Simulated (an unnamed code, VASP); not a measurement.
## Al47ZnO72 in two plane-wave programs

One calculation is typed for both programs; each brings its own data sets. How far apart do they land? The cell is taken from a series of runs on this material, whose earlier steps may have relaxed, scaled, displaced or heated it; both programs get it as it stands.

Method: plane waves, with VASP 6.6.1 beside it; PBE0, in the unnamed code.

**1. Set-up**

The cell holds 120 atoms: 47 Al, 72 O and 1 Zn. Its edges and angles: a = 9.617 Å, b = 9.617 Å, c = 13.125 Å, α = 90.0°, β = 90.0°, γ = 120.0°. It derives from Al2O3 (Al2O3 (R-3c)). Nearest the centre at fractional (0.320, 0.486, 0.417): O55 at 0.12 Å, Zn120 at 1.83 Å, Al21 at 1.89 Å, Al2 at 1.97 Å, Al5 at 1.98 Å, O58 at 2.53 Å, O48 at 2.57 Å, O70 at 2.67 Å. The cell carries charge −1.

**2. The unnamed code: single point, PBE0**

The unnamed code runs on its default PAW (the set named soft_2) files.

With cell and atoms fixed, the geometry can't cause a difference; cores, projectors, grids and the points listed under the comparison can.

Input file input.yaml:

```yaml
crystal:
  checkpoint: "../q0_M1.hrelax_smeared.run"
  host: checkpoint
total_charge: -1
basis:
  ecutwfc: 420
  xc_grid: 2
hamiltonian:
  xc: pbe0
kpoints:
  mp_grid: { grid: [1, 1, 1] }
scf:
  occupations: { method: fermi_dirac, width: 0.01 }
  max_iter: 60
output:
  forces: true
  charged_corrections:
    epsilon: [3.32, 3.32, 3.29]
    static_epsilon: [10.26, 10.26, 12.61]
    defect_position: [0.319748, 0.486415, 0.416667]
  eigenvalues: true
  eigenstates: { localisation: true }
checkpoint:
  write: "../q0_M1.hyb.at_qm1.run"
  compress: false
  write_wavefunctions: false
  write_every: 100000
```

Launch:

```sh
$ dft run input.yaml --threads 32 --pin off --max-ram 131891MiB --backend cuda --events-out ev --progress --plain --runs-dir out
```

Numbers of over 12 decimals in the logs are rounded to 6 here.

Log:

```text
crystal.checkpoint: the structure is that of <dir>, a `relax` run, at its step 20: its result, under pbe0 at a charge of 0 e; 120 atoms read, 0 with a starting moment; this deck's charge is -1 e; no density is read with it (checkpoint.read); crystal.structure_sha256 for this input is
Engine: dft, aarch64-unknown-linux-gnu
Pseudopotentials: kind: paw
Pseudopotential: Al, paw, valence charge 3, recommended cutoff 420 eV (normal), Al.paw
Pseudopotential: O, paw, valence charge 6, recommended cutoff 420 eV (normal), O.paw
Pseudopotential: Zn, paw, valence charge 12, recommended cutoff 420 eV (normal), Zn.paw
Functional definition: PBE0
  parameter a = 0.25
  parameter kappa = 0.804
  parameter beta = 0.066725
  exchange = (1 - a)*pbe_x(kappa = kappa, mu = beta*pi^2/3) + a*exact_x
  correlation = pbe_c(beta = beta)
device memory: the entry about to start is reckoned to put 3.5 GiB on a device that reports 182.5 GiB free
GPU FFT provider: cuFFT
GPU libraries: cuBLAS 13.8.1, cuFFT 12.4.0, cuSOLVER 12.3.2
GPU matrix products: emulated (plane waves: as basis.precision tells), large ones in fixed point in workspaces of 1.00 GiB
Crystal: 120 atoms, lattice volume = 1051.274 Å³
Basis set: ecut = 420 eV, 20497 PW (Γ), exchange–correlation on 144×144×180 points (8 copies of the dense FFT grid, shifted against one another)
Bands: 413, of which v1, the nominal top of the filled ones, is band 293 counted from 1 (292 counted from 0)
Symmetry: 1 space group operations
Space group: P1 (ITA 1), of the structure as read, at distance tolerance 1.0e-4 Å
k-points: 1
Non-local potential: Al, projectors of the file, l = 0: 2, l = 1: 2, l = 2: 1
Non-local potential: O, projectors of the file, l = 0: 2, l = 1: 2, l = 2: 1
Non-local potential: Zn, projectors of the file, l = 0: 2, l = 1: 2, l = 2: 3, l = 3: 1
PAW form: soft (Blöchl's): semilocal exchange-correlation on the pseudo side does not see the compensation charge
PAW frozen core: Al, regenerated for the run's functional, and the local potential with it (the file was generated under x = pbe(κ = 0.804, μ = 0.219515), c = pbe(β = 0.066725))
PAW frozen core: O, regenerated for the run's functional, and the local potential with it (the file was generated under x = pbe(κ = 0.804, μ = 0.219515), c = pbe(β = 0.066725))
PAW frozen core: Zn, regenerated for the run's functional, and the local potential with it (the file was generated under x = pbe(κ = 0.804, μ = 0.219515), c = pbe(β = 0.066725))
PAW one-centre angular grid: Al, 110 points (default); XC on 64 Gauss nodes
PAW one-centre angular grid: O, 110 points (default); XC on 64 Gauss nodes
PAW one-centre angular grid: Zn, 590 points (default); XC on 64 Gauss nodes
Initial density: superposition of atomic densities (neutral atoms scaled as one to the charged cell's electrons: chi_scale 0, normalization atom), corrected by the library's trained network
Initial wavefunctions: pseudopotential atomic-orbital guess
GPU buffer pool allocated for 466560 grid points (all kernels)
GPU transforms: local potential and band sums: pruned to the plane-wave sphere, on 72×72×90
Functional: x = pbe(κ = 0.804, μ = 0.219515), c = pbe(β = 0.066725), warm-up for x = 0.75 pbe(κ = 0.804, μ = 0.219515) + 0.25 exact, c = pbe(β = 0.066725)
SCF iter   1: F=—  HF=-69601.647728 eV  |Δ(HF+E_count)|=         —  Δρ=3.97e-3  dr2=1.63e-1  Hψ=2503
preconditioner: auto → none  [insulator: Δε(μ)=4.157 eV  Ē_g=17.139 eV  σ=0.010 eV  W_gap=1.00  n_scr=286 (ndim 8)  ℏωp=27.7 eV  f_vac=0.000  D(μ)=0.00/eV (n_scr^D=0)]
SCF iter   2: F=—  HF=-69601.642051 eV  |Δ(HF+E_count)|=   5.68e-3  Δρ=1.09e-3  dr2=2.05e-2  Hψ=1346
SCF iter   3: F=—  HF=-69601.643664 eV  |Δ(HF+E_count)|=   1.61e-3  Δρ=3.90e-4  dr2=2.41e-3  Hψ=1392
SCF iter   4: F=-69601.643312 eV  HF=-69601.643998 eV  |Δ(HF+E_count)|=   3.34e-4  Δρ=2.56e-4  dr2=4.57e-4  Hψ=1363
SCF 1 stopped early in 4 iterations: F = -69601.643312 eV  dr2 = 4.57e-4
  greatest PAW one-centre occupation: 0.993 electrons in one spin orbital (limit 2), on the Zn atom at site 99 (counted from 0), in its partial waves of l = 2
device memory: the entry about to start is reckoned to put 4.6 GiB (of the 4.9 GiB reckoned in all, the device holds 0.3 GiB already) on a device that reports 182.2 GiB free
GPU FFT provider: cuFFT
GPU libraries: cuBLAS 13.8.1, cuFFT 12.4.0, cuSOLVER 12.3.2
GPU matrix products: emulated (plane waves: as basis.precision tells), large ones in fixed point in workspaces of 1.00 GiB
Initial density: handed on by an earlier stage of this run
Initial wavefunctions: those handed on with the density
GPU buffer pool allocated for 466560 grid points (all kernels)
GPU transforms: local potential and band sums: pruned to the plane-wave sphere, on 72×72×90
Functional: x = 0.75 pbe(κ = 0.804, μ = 0.219515) + 0.25 exact, c = pbe(β = 0.066725)
Exchange kernel: α = 0.2500, full range, Wigner–Seitz truncation, v(0) = 3503.7252 eV·Å³, q-mesh 1×1×1, nearest image of the exchange supercell L = 9.62 Å, pair-density grid 48×48×64, without the augmentation charges, whose exchange is taken in its separable form (sized by the pseudopotential files, 60×60×90 at the most), smooth part of the exact exchange by density-matrix convolution of real orbitals (pair densities
Frozen-core exchange: fock
SCF iter   1: F=—  HF=-69631.632634 eV  |Δ(HF+E_count)|=         —  Δρ=7.95e-3  dr2=3.77e-1  Hψ=2337
preconditioner: auto → none  [insulator: Δε(μ)=6.592 eV  Ē_g=20.510 eV  σ=0.010 eV  W_gap=1.00  n_scr=286 (ndim 8)  ℏωp=27.7 eV  f_vac=0.000  D(μ)=0.00/eV (n_scr^D=0)]
SCF iter   2: F=—  HF=-69631.491516 eV  |Δ(HF+E_count)|=   1.41e-1  Δρ=3.79e-3  dr2=7.78e-2  Hψ=1704
SCF iter   3: F=—  HF=-69631.717847 eV  |Δ(HF+E_count)|=   2.26e-1  Δρ=2.05e-3  dr2=3.15e-2  Hψ=1674
iter 4 solved again at ethr=4.38e-8 eV; its pass at ethr=7.81e-7 eV (dr2=2.57e-4 eV) is discarded
SCF iter   4: F=—  HF=-69631.705731 eV  |Δ(HF+E_count)|=   1.21e-2  Δρ=2.25e-4  dr2=7.25e-4  Hψ=2176
SCF iter   5: F=—  HF=-69631.709349 eV  |Δ(HF+E_count)|=   3.62e-3  Δρ=2.53e-4  dr2=5.48e-4  Hψ=1405
SCF iter   6: F=-69631.709179 eV  HF=-69631.709203 eV  |Δ(HF+E_count)|=   1.46e-4  Δρ=5.30e-5  dr2=4.14e-5  Hψ=1027
SCF 2 stopped early in 6 iterations: F = -69631.709179 eV  dr2 = 4.14e-5
  Residual-converged pass: ⟨swp⟩=4.0  Hψ=1086  notcnv=0  max |occ|·‖R‖ = 5.2e-6 eV (tolerance 6.7e-6 eV)  dr2=4.21e-5  dr2_onsite=6.20e-6  max |Δocc| = 0.0e0
  greatest PAW one-centre occupation: 0.994 electrons in one spin orbital (limit 2), on the Zn atom at site 99 (counted from 0), in its partial waves of l = 2
hybrid outer 1: dexx = +2.563e-1 eV, tail = 3.19e-4 eV
GPU FFT provider: cuFFT
GPU libraries: cuBLAS 13.8.1, cuFFT 12.4.0, cuSOLVER 12.3.2
GPU matrix products: emulated (plane waves: as basis.precision tells), large ones in fixed point in workspaces of 1.00 GiB
GPU buffer pool allocated for 466560 grid points (all kernels)
GPU transforms: local potential and band sums: pruned to the plane-wave sphere, on 72×72×90
Exchange kernel: α = 0.2500, full range, Wigner–Seitz truncation, v(0) = 3503.7252 eV·Å³, q-mesh 1×1×1, nearest image of the exchange supercell L = 9.62 Å, pair-density grid 48×48×64, without the augmentation charges, whose exchange is taken in its separable form (sized by the pseudopotential files, 60×60×90 at the most), smooth part of the exact exchange by density-matrix convolution of real orbitals (pair densities
Frozen-core exchange: fock
SCF iter   1: F=—  HF=-69631.708188 eV  |Δ(HF+E_count)|=         —  Δρ=3.86e-5  dr2=9.65e-6  Hψ=1227
preconditioner: auto → none  [insulator: Δε(μ)=6.503 eV  Ē_g=20.486 eV  σ=0.010 eV  W_gap=1.00  n_scr=286 (ndim 8)  ℏωp=27.7 eV  f_vac=0.000  D(μ)=0.00/eV (n_scr^D=0)]
SCF iter   2: F=—  HF=-69631.708193 eV  |Δ(HF+E_count)|=   5.91e-6  Δρ=2.30e-5  dr2=3.04e-6  Hψ=1164
SCF iter   3: F=—  HF=-69631.708193 eV  |Δ(HF+E_count)|=   5.22e-7  Δρ=8.57e-6  dr2=2.02e-7  Hψ=958
SCF iter   4: F=—  HF=-69631.708193 eV  |Δ(HF+E_count)|=   5.20e-7  Δρ=4.01e-6  dr2=1.01e-7  Hψ=1498
SCF iter   5: F=-69631.708193 eV  HF=-69631.708193 eV  |Δ(HF+E_count)|=   1.79e-8  Δρ=1.41e-6  dr2=1.10e-8  Hψ=999
SCF 3 converged in 5 iterations: F = -69631.708193 eV  dr2 = 1.10e-8
  Residual-converged pass: ⟨swp⟩=2.0  Hψ=706  notcnv=0  max |occ|·‖R‖ = 2.0e-6 eV (tolerance 3.4e-6 eV)  dr2=1.12e-8  dr2_onsite=7.26e-10  max |Δocc| = 0.0e0
hybrid outer 2: dexx = +5.135e-6 eV, tail = 7.32e-8 eV, Δε = 3.26e-3 eV (about 5.43e-5 eV left of the loop's levels), ΔF = 5.02e-3 eV/Å (tail 3.35e-4)
hybrid SCF converged: 2 outer / 11 inner (+4 warm-up), last move |dexx| = 5.13e-6 eV, tail = 7.32e-8 eV
Stability not checked: this state was not tested for a lower state beside it, because the functional holds exact exchange (a hybrid, or Hartree-Fock), whose exchange loop this test does not read (fock_operator; see scf.lower_state_search)
Free energy (F): -69631.708194 eV
Frozen-core exchange: fock
Harris-Foulkes:  -69631.708194 eV  (|F-HF|=5.82e-9)
Internal energy: -69631.708194 eV  (E = F + TS)
E sigma→0 (E₀):  -69631.708194 eV
Fermi energy:    10.876354 eV
--- Per-component energies (eV) ---
  E_band       = -587.542371
  E_kinetic    = 14339.397787
  E_local      = -26156.380259  (includes V_loc(G=0)·N_el)
  E_nonlocal   = 4411.264134
  E_hartree    = 9875.768971
  E_xc         = -5765.416470
  E_vxc        = -6486.778754  (∫ρ·V_xc dr)
  E_exx        = -1913.554588  (= α·E_x^exact, valence–valence)
  E_paw        = -35030.780175  (= ΣΔE_a)
  E_vpaw       = -2619.657401  (= ΣTr[D̂ρ^β])
  E_aug_tail   = 0.180072  (compensation charges beyond the density's cutoff)
  E_ewald      = -29388.873852
  E_core_change = -3.313816  (= ΣΔE_core)
  E_smearing   = -0.000000  (= −TS)
  E_closure    = 0.000003  (closes the sum)
  E_deformation_potential = -18.147188  (in the stress; not in F)
  Σ components = -69631.708194   (vs F -69631.708194, Δ=1.46e-11)
--- Forces (eV/Å), atoms counted from 1 ---
  atom   1  Al    -0.03712862    -0.04700618    -0.13660753
  atom   2  Al     0.52880378     0.59212236    -0.32583083
  atom   3  Al     0.02032663     0.04672831     0.38936469
  atom   4  Al    -0.04099241    -0.04116798     0.18397705
  atom   5  Al     0.14054825     0.31179381    -0.55779445
  atom   6  Al    -0.15210020     0.40138644     0.33924166
  [... 114 more lines of this table ...]
  max |Σ_I F_I| component: 9.85e-5 eV/Å
--- Charged-cell corrections in eV (Makov–Payne, q = -1.000 e, ε = [3.320, 3.320, 3.290] of the electrons, [10.260, 10.260, 12.610] with the ions) ---
  F (periodic)     = -69631.708194  (uncorrected; the corrections below are reported, never added to it)
  E_corr1          = +0.578785  (monopole, q²α_M/2ε̄L, of the cell on which ε is isotropic)
  F Makov-Payne    = n/a  (the rows are of the electrons' constant alone; dft place-levels tells what screens the charge)
  no potential alignment in this run, which stands beside a crystal: run the host's input off dft write-host-input, and read the two finished runs by dft place-levels (neither reads a slab, a wire or a sheet, whose cell leaves a vacuum)
--- Band table (eV) ---
  k-point 0: bands = ["-15.0971", "-14.5588", "-14.4136", "-14.1542", "-14.1417", "-14.1091", "-14.0726", "-14.0191", "-14.0039", "-13.7903", "-13.7632", "-13.7200", "-13.5929", "-13.5714", "-13.5630"
```

Wall time 7.7 s (1 × NVIDIA GB200 with 32 threads of Arm Neoverse V2, shared host); peak memory 2.2 GiB.

**3. VASP: single point, PBE0**

The same cell, functional, mesh and smearing now go to VASP, with its own data sets.

Lines of VASP's logs that name or quote its potential files are left out.

The run reads the wave functions of an earlier VASP run, which isn't shown here.

Input file INCAR:

```
SYSTEM = Al47ZnO72
PREC = Accurate
ENCUT = 520
EDIFF = 1E-06
NELM = 100
ISMEAR = -1
SIGMA = 0.01
LREAL = Auto
ALGO = Normal
LHFCALC = .TRUE.
AEXX = 0.25
GGA = PE
LASPH = .TRUE.
NELECT = 586
NBANDS = 377
PRECFOCK = Fast
LORBIT = 11
LWAVE = .FALSE.
LCHARG = .FALSE.
ISIF = 2
```

Input file POSCAR:

```
Al47ZnO72
1.0
    9.6171201352      0.0000000000      0.0000000000
   -4.8085600676      8.3286703483      0.0000000000
    0.0000000000      0.0000000000     13.1248717635
Al O Zn
47 72 1
Direct
    0.0015800000      0.0011800000      0.6487600000
    0.1697600000      0.3364300000      0.3139700000
[... 2 atom lines left out ...]
    0.1666900000      0.3350000000      0.5183500000
    0.3321600000      0.1660800000      0.1846800000
[... 2 atom lines left out ...]
    0.3329500000      0.1639800000      0.4826900000
    0.0043100000      0.0037100000      0.3522900000
[... 2 atom lines left out ...]
    0.9996500000      0.4997400000      0.6484100000
    0.1663000000      0.8334600000      0.3152700000
[... 2 atom lines left out ...]
    0.1671400000      0.8332700000      0.5188900000
    0.3221500000      0.6671900000      0.1809200000
[... 2 atom lines left out ...]
    0.3326300000      0.6683800000      0.4816700000
    0.9991600000      0.4997800000      0.3523500000
[... 1 atom line left out ...]
    0.3326500000      0.6652200000      0.6854400000
[... 1 atom line left out ...]
    0.6657900000      0.3347100000      0.3143500000
[... 2 atom lines left out ...]
    0.6660800000      0.3304400000      0.5191500000
[... 3 atom lines left out ...]
    0.8350700000      0.1683400000      0.4816700000
    0.5009800000      0.0012200000      0.3529800000
[... 2 atom lines left out ...]
    0.5003200000      0.4994800000      0.6477400000
    0.6765100000      0.8430800000      0.3200200000
[... 2 atom lines left out ...]
    0.6691000000      0.8341200000      0.5211100000
[... 1 atom line left out ...]
    0.4992300000      0.4938100000      0.1483300000
[... 1 atom line left out ...]
    0.8362500000      0.6684600000      0.4816600000
[... 2 atom lines left out ...]
    0.0116500000      0.3332400000      0.4166300000
[... 3 atom lines left out ...]
    0.1811700000      0.0136100000      0.5838300000
    0.3427000000      0.3477600000      0.2434400000
[... 1 atom line left out ...]
    0.3077100000      0.4880200000      0.4172600000
[... 2 atom lines left out ...]
    0.1699900000      0.1829000000      0.4162900000
[... 1 atom line left out ...]
    0.0011900000      0.1541400000      0.2497900000
[... 1 atom line left out ...]
    0.3343300000      0.3200300000      0.5827000000
[... 5 atom lines left out ...]
    0.3472400000      0.4992900000      0.7501200000
[... 1 atom line left out ...]
    0.1797300000      0.5141100000      0.5851200000
    0.3455700000      0.8474000000      0.2494100000
[... 4 atom lines left out ...]
    0.1654900000      0.6809600000      0.4169200000
    0.3326700000      0.5141900000      0.0820600000
[... 2 atom lines left out ...]
    0.3337600000      0.8192500000      0.5835300000
    0.1523500000      0.5011900000      0.2490800000
[... 1 atom line left out ...]
    0.4864900000      0.6661700000      0.5830600000
    0.5160900000      0.3180700000      0.4203600000
[... 4 atom lines left out ...]
    0.8468400000      0.3472400000      0.2494700000
[... 11 atom lines left out ...]
    0.9876000000      0.1676500000      0.5840300000
    0.5147500000      0.8334400000      0.4159400000
[... 3 atom lines left out ...]
    0.6806700000      0.5140800000      0.5826600000
[... 5 atom lines left out ...]
    0.6801500000      0.6969200000      0.4187800000
[... 1 atom line left out ...]
    0.5058700000      0.6718100000      0.2384900000
[... 2 atom lines left out ...]
    0.6553400000      0.4989400000      0.2445600000
[... 2 atom lines left out ...]
    0.5026600000      0.4964500000      0.3673400000
```

Input file KPOINTS:

```
Automatic mesh
0
Gamma
1 1 1
0 0 0
```

PAW data sets: Al, O and Zn (PBE family, release 64).

Launch:

```sh
$ export OMP_NUM_THREADS=3
$ mpirun -np 1 vasp_gam
```

Log:

```text
[banner, memory and clock lines left out]
running    1 mpi-ranks, on    1 nodes
[...]
Offloading initialized ...    1 GPUs detected
[...]
LDA part: xc-table for (Slater+PW92), standard interpolation
 found WAVECAR, reading the header
 POSCAR, INCAR and KPOINTS ok, starting setup
[...]
reading WAVECAR
 the WAVECAR file was read successfully
 initial charge from wavefunction
 entering main loop
       N       E                     dE             d eps       ncg     rms          rms(c)
DAV:   1    -0.112222183464E+04   -0.11222E+04   -0.25185E+01  1092   0.156E+01    0.479E+01
DAV:   2    -0.112252468374E+04   -0.30285E+00   -0.16469E+00  1140   0.535E+00    0.366E+01
DAV:   3    -0.112249359034E+04    0.31093E-01   -0.89600E-02  1052   0.654E-01    0.232E+01
DAV:   4    -0.112247867096E+04    0.14919E-01   -0.10268E-02  1100   0.414E-01    0.141E+01
[...]
DAV:  12    -0.112247106716E+04    0.28557E-05   -0.18822E-06   612   0.667E-03    0.191E-01
DAV:  13    -0.112247106605E+04    0.11166E-05   -0.13424E-06   580   0.539E-03    0.111E-01
DAV:  14    -0.112247106559E+04    0.45930E-06   -0.71248E-07   580   0.443E-03
   1 F= -.11224711E+04 E0= -.11224711E+04  d E =-.367573E-13
```

From OUTCAR (step 3):

```text
  FREE ENERGIE OF THE ION-ELECTRON SYSTEM (eV)
  ---------------------------------------------------
  free  energy   TOTEN  =     -1122.4710655879 eV

  energy  without entropy=    -1122.4710655879  energy(sigma->0) =    -1122.47106559
```

The run ends at a pressure of -5.30 GPa, with forces up to 3.2 eV/Å.

**4. Side by side**

Known differences besides the potentials themselves: exact exchange at q = 0 is treated differently, which shows on coarse meshes; VASP keeps PBE cores, the unnamed code makes them for the functional; the cutoff is 420 eV in the unnamed code and 520 eV in VASP (PREC = Accurate, projectors in real space); VASP takes a coarser grid for exact exchange (PRECFOCK = Fast). Total energies have different zeros and are not compared.

The two programs side by side:

| quantity | unnamed code | VASP | difference |
| --- | --- | --- | --- |
| gap on the k mesh (eV) | 6.501 | 6.505 | -0.004 |

Forces on 10 of the 120 atoms, those with the largest forces and the largest differences (eV/Å; atoms numbered as in POSCAR):

| atom | unnamed code x, y, z | VASP x, y, z |
| --- | --- | --- |
| Al18 | 3.004, 0.357, 1.063 | 2.998, 0.352, 1.075 |
| Al38 | -1.221, -2.191, -1.798 | -1.217, -2.195, -1.811 |
| Al43 | -1.053, 1.865, 1.723 | -1.055, 1.867, 1.709 |
| Al46 | -0.623, -0.390, 1.071 | -0.622, -0.389, 1.079 |
| O55 | -0.492, -0.361, 0.810 | -0.558, -0.369, 0.835 |
| O74 | -0.681, 0.684, -1.457 | -0.682, 0.694, -1.469 |
| O84 | 0.208, -0.384, 0.403 | 0.245, -0.444, 0.423 |
| O103 | 0.800, 0.067, -0.891 | 0.796, 0.062, -0.898 |
| O112 | 0.589, 0.285, 0.918 | 0.619, 0.336, 0.938 |
| Zn120 | -0.615, 0.925, -1.012 | -0.624, 0.939, -1.039 |

The forces differ by 9.7 meV/Å r.m.s., which is 2.4 % of the r.m.s. force of 0.409 eV/Å (both taken over all components). A gap on the mesh is an upper bound, since the band edges may lie between its points. VASP's last cycles still show a density residual of 1e-02, so its state may not be settled. The cell carries a charge of -1 e against a uniform background, so its pressure also hangs on how the neutralising background is counted, and in a defect's cell a gap may be the spacing between its levels.

**5. What came out**

| Property | Result |
| --- | --- |
| r.m.s. force difference (single point, PBE0) | 2.4 % of the r.m.s. force |

In words: The r.m.s. force difference is 2.4 % of the r.m.s. force (single point, PBE0), within the 3 % picked in this series as the mark of a large difference. Such differences can come from data sets, numerical settings and the points named under the comparisons, not from the functional's error against experiment.

[Lines on the potential files, build, host, timing and source positions are cut from VASP's logs without a mark.]

[Logs are printed without paths, hosts, clocks, repeated set-up lines and the standing remarks that a program may print on its own settings, such as how far it seeks lower states.]

[Hosts, paths, dates, database ids (printed as entryN), source tags and the programs' standing remarks are cut or masked in the printed files.]

[VASP runs that did not converge can be left out without a line of their own.]
